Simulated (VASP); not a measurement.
# YbP2Ru2 (I4/mmm) in VASP: single point with PBEsol

Aim: the single point of YbP2Ru2 with PBEsol.

All numbers are computed with VASP 6.6.1; they aren't measurements. Logs are shortened: lines on timing, memory, paths and dates and some standing lists are left out, and cuts for length are marked.

### 1 The cell of the first run

Symmetry: I4/mmm, No. 139, tetragonal system. The conventional cell has a = 4.068 Å, b = 4.068 Å, c = 9.611 Å, α = 90.00°, β = 90.00°, γ = 90.00°. Yb (site symmetry 4/mmm) has 10 P at 3.14 to 3.56 Å and 8 Ru at 3.15 Å and 4 Yb at 4.07 Å within 4.1 Å. P (site symmetry 4mm) has 4 Ru at 2.34 Å and 1 P at 2.50 Å and 4 Yb at 3.14 Å within 3.2 Å. Ru (site symmetry -4m2) has 4 P at 2.34 Å and 4 Ru at 2.88 Å and 4 Yb at 3.15 Å within 3.2 Å.

### 2 Single point, PBEsol

Contents of INCAR:

```
SYSTEM = YbP2Ru2
ALGO     = Normal         ! electronic algorithm
EDIFF    = 1E-7           ! SCF threshold, eV
ENCUT    = 520            ! plane-wave cutoff, eV
GGA      = PS             ! functional
ISIF     = 2              ! what is computed and relaxed
ISMEAR   = 0              ! smearing method
LASPH    = .True.         ! aspherical terms in the spheres
LCHARG   = .False.        ! write CHGCAR
LREAL    = .False.        ! projectors in reciprocal space
LWAVE    = .False.        ! write WAVECAR
NBANDS   = 39             ! bands
NELM     = 60             ! most SCF steps
PREC     = Accurate       ! precision mode
SIGMA    = 0.05           ! smearing width, eV
```

Contents of KPOINTS:

```
k-points
0
Gamma
  8 8 8
  0 0 0
```

Contents of POSCAR:

```
YbP2Ru2
1.0
   -2.0342200000      2.0342200000      4.8054020000
    2.0342200000     -2.0342200000      4.8054020000
    2.0342200000      2.0342200000     -4.8054020000
Yb P Ru
1 2 2
Direct
    0.0000000000      0.0000000000      0.0000000000
    0.3699010000      0.3699010000      0.0000000000
    0.6300990000      0.6300990000      0.0000000000
    0.2500000000      0.7500000000      0.5000000000
    0.7500000000      0.2500000000      0.5000000000
```

Potentials or basis: VASP PAW PBE potentials, release 64 (Yb, P, Ru_pv).

On the command line:

```bash
$ cat potpaw_PBE.64/Yb/POTCAR potpaw_PBE.64/P/POTCAR potpaw_PBE.64/Ru_pv/POTCAR > POTCAR
$ mpirun -np 1 vasp_std > vasp.out
```

OUTCAR:

```text
SYSTEM = YbP2Ru2
   EDIFF = 1E-7
   ENCUT = 520
   GGA = PS
   ISIF = 2
   ISMEAR = 0
   LASPH = .True.
   LREAL = .False.
   NELM = 60
   PREC = Accurate

 ion  position               nearest neighbor table
   1  0.000  0.000  0.000-   3 3.14   3 3.14   3 3.14   2 3.14   3 3.14   2 3.14   2 3.14   2 3.14
                             4 3.15   4 3.15   5 3.15   5 3.15   5 3.15   4 3.15   4 3.15   5 3.15
   2  0.370  0.370  0.000-   4 2.34   5 2.34   4 2.34   5 2.34   3 2.50   1 3.14   1 3.14   1 3.14
                             1 3.14
   3  0.630  0.630  0.000-   4 2.34   5 2.34   4 2.34   5 2.34   2 2.50   1 3.14   1 3.14   1 3.14
                             1 3.14
   4  0.250  0.750  0.500-   2 2.34   3 2.34   2 2.34   3 2.34   5 2.88   5 2.88   5 2.88   5 2.88
                             1 3.15   1 3.15   1 3.15   1 3.15
   5  0.750  0.250  0.500-   2 2.34   3 2.34   2 2.34   3 2.34   4 2.88   4 2.88   4 2.88   4 2.88
                             1 3.15   1 3.15   1 3.15   1 3.15

  LATTYP: Found a body centered tetragonal cell.
 ALAT       =     4.0684400000
 C/A-ratio  =     2.3622823490

  Lattice vectors:

 A1 = (  -2.0342200000,   2.0342200000,   4.8054020000)
 A2 = (   2.0342200000,  -2.0342200000,   4.8054020000)
 A3 = (   2.0342200000,   2.0342200000,  -4.8054020000)

Analysis of symmetry for initial positions (statically):
=====================================================================
 Subroutine PRICEL returns:
 Original cell was already a primitive cell.

 Routine SETGRP: Setting up the symmetry group for a
 body centered tetragonal supercell.

 Subroutine GETGRP returns: Found 16 space group operations
 (whereof 16 operations were pure point group operations)
 out of a pool of 16 trial point group operations.

The static configuration has the point symmetry D_4h.

Analysis of symmetry for dynamics (positions and initial velocities):
=====================================================================
 Subroutine PRICEL returns:
 Original cell was already a primitive cell.

 Routine SETGRP: Setting up the symmetry group for a
 body centered tetragonal supercell.

 Subroutine GETGRP returns: Found 16 space group operations
 (whereof 16 operations were pure point group operations)
 out of a pool of 16 trial point group operations.

The dynamic configuration has the point symmetry D_4h.

 Subroutine INISYM returns: Found 16 space group operations
 (whereof 16 operations are pure point group operations),
 and found     1 'primitive' translations

[... 104 lines left out ...]
   IBRION =     -1    ionic relax: 0-MD 1-quasi-New 2-CG
   NFREE  =      0    steps in history (QN), initial steepest desc. (CG)
   ISIF   =      2    stress and relaxation
   ISYM   =      2    0-nonsym 1-usesym 2-fastsym
   POTIM  = 0.5000    time-step for ionic-motion
   TEBEG  =    0.0;   TEEND  =   0.0 temperature during run
   PSTRESS=    0.0 pullay stress
   NELECT =      62.0000    total number of electrons
   NUPDOWN=      -1.0000    fix difference up-down
   EMIN   =  10.00;   EMAX   =-10.00  energy-range for DOS
   EFERMI =   0.00;   METHOD = LEGACY
   ISMEAR =     0;   SIGMA  =   0.05  broadening in eV -4-tet -1-fermi 0-gaus
   EFERMI_NEDOS =   21; number of points for ismear=-14 and -15
   IALGO  =     38    algorithm
   IMIX   =      4    mixing-type and parameters
     AMIX     =   0.40;   BMIX     =  1.00
     AMIX_MAG =   1.60;   BMIX_MAG =  1.00
  volume/ion in A,a.u.               =      15.91       107.35
  Fermi-wavevector in a.u.,A,eV,Ry     =   1.506642  2.847141 30.884838  2.269972
  Thomas-Fermi vector in A             =   2.617333
   LORBIT       =      0    0 simple, 1 ext, 2 COOP (PROOUT), +10 PAW based schemes
   GGA     = PS    functional components
   LHFCALC =     F    Hartree Fock is set to
   AEXX    =    0.0000 exact exchange contribution
   IVDW    =     0    specifies the selected vdW correction
   LEPSILON=     F    determine dielectric tensor
   LRPA    =     F    only Hartree local field effects (RPA)
 non-spin polarized calculation
 Gauss-broadening in eV      SIGMA  =   0.05
  energy-cutoff  :      520.00
  volume of cell :       79.54
 maximum number of plane-waves:      2161
 NGX is ok and might be reduce to    42
   NGX = 21   NGY = 21   NGZ = 21

 number of electron      62.0000004 magnetization

 Free energy of the ion-electron system (eV)
  ---------------------------------------------------
  ext. energy  EPLUGINS =         0.00000000
  ---------------------------------------------------
  free energy    TOTEN  =       -40.91604155 eV

  energy without entropy =      -40.91196996  energy(sigma->0) =      -40.91400576

 E-fermi :   8.8008     XC(G=0): -12.4015

 val. band max:        8.7973366608   @ k =  -0.1250   0.1250   0.1250
 cond. band min:       8.8126638943   @ k =  -0.1250   0.1250   0.0000
 fundamental gap:      0.0153272335
 Fermi energy:         8.8007715428

 k-point     1 :       0.0000    0.0000    0.0000
  band No.  band energies     occupation
      1     -42.6041      2.00000
      2     -34.2045      2.00000
      3     -34.2045      2.00000
      4     -33.9281      2.00000
      5     -33.9281      2.00000
      6     -33.8773      2.00000
[... 997 lines left out ...]
     38      13.9683      0.00000
     39      14.1289      0.00000

 [... further k-points ...]

------------------------ aborting loop because EDIFF is reached ----------------------------------------

  FORCE on cell =-STRESS in cart. coord.  units (eV):
  Direction    XX          YY          ZZ          XY          YZ          ZX
  --------------------------------------------------------------------------------------
  -------------------------------------------------------------------------------------
  Total       -3.2808738     -3.2808738     -1.9291323      0.0000000     -0.0000000      0.0000000
  in kB      -66.0867742    -66.0867742    -38.8585895      0.0000000     -0.0000000      0.0000000
  external PRESSURE =     -57.0107126 kB  Pullay stress =       0.0000000 kB

 VOLUME and BASIS-vectors are now :
 -----------------------------------------------------------------------------
  energy-cutoff  :      520.00
  volume of cell :       79.54
      direct lattice vectors                 reciprocal lattice vectors
    -2.034220000  2.034220000  4.805402000     0.000000000  0.245794457  0.104049568
     2.034220000 -2.034220000  4.805402000     0.245794457  0.000000000  0.104049568
     2.034220000  2.034220000 -4.805402000     0.245794457  0.245794457  0.000000000

 POSITION                                       TOTAL-FORCE (eV/Angst)
 -----------------------------------------------------------------------------------
      0.00000      0.00000      0.00000         0.000000      0.000000      0.000000
      0.00000      0.00000      3.55505         0.000000      0.000000      0.193317
      0.00000      0.00000      6.05576        -0.000000     -0.000000     -0.193317
      2.03422     -0.00000      2.40270         0.000000      0.000000     -0.000000
     -0.00000      2.03422      2.40270         0.000000      0.000000     -0.000000
 -----------------------------------------------------------------------------------
    total drift:                               -0.000000     -0.000000      0.000000

  FREE ENERGIE OF THE ION-ELECTRON SYSTEM (eV)
  ---------------------------------------------------
  free  energy   TOTEN  =       -40.9160415488 eV

  energy  without entropy=      -40.9119699641  energy(sigma->0) =      -40.91400576
```

stdout:

```text
POSCAR found type information on POSCAR YbP Ru
 POSCAR found :  3 types and       5 ions
 scaLAPACK will be used
 -----------------------------------------------------------------------------
|                                                                             |
|                                                                             |
|     You enforced a specific xc type in the INCAR file but a different       |
|     I HOPE YOU KNOW WHAT YOU ARE DOING!                                     |
|                                                                             |
 -----------------------------------------------------------------------------

 LDA part: xc-table for (Slater+PW92), standard interpolation
 POSCAR, INCAR and KPOINTS ok, starting setup
 FFT: planning ... GRIDC
 FFT: planning ... GRID_SOFT
 FFT: planning ... GRID
 WAVECAR not read
 entering main loop
```

It took 23 min on 1 thread of Oxide Virtual Turin-like, shared host; peak memory 0.36 GiB.

Results:

| Property | Result |
| --- | --- |
| Free energy | -40.9160 eV |
| Pressure | -5.7 GPa |
| Largest force | 0.193 eV/Å |
| Band gap on the k mesh | zero (bands 31 and 32 overlap by 1.29 eV) |

Forces in eV/Å, atoms in the order of the input:
```
Yb   0.000  0.000  0.000
P    0.000  0.000  0.193
P    0.000  0.000 -0.193
Ru   0.000  0.000  0.000
Ru   0.000  0.000  0.000
```

Caveat: the cell stands under tension; the PAW data sets were made with another functional, which shifts forces and pressure a little; spin-orbit coupling is left out, which moves the levels of the heavy elements. Spin polarisation is off, so any magnetic state and its effect on volume and gap are missing.
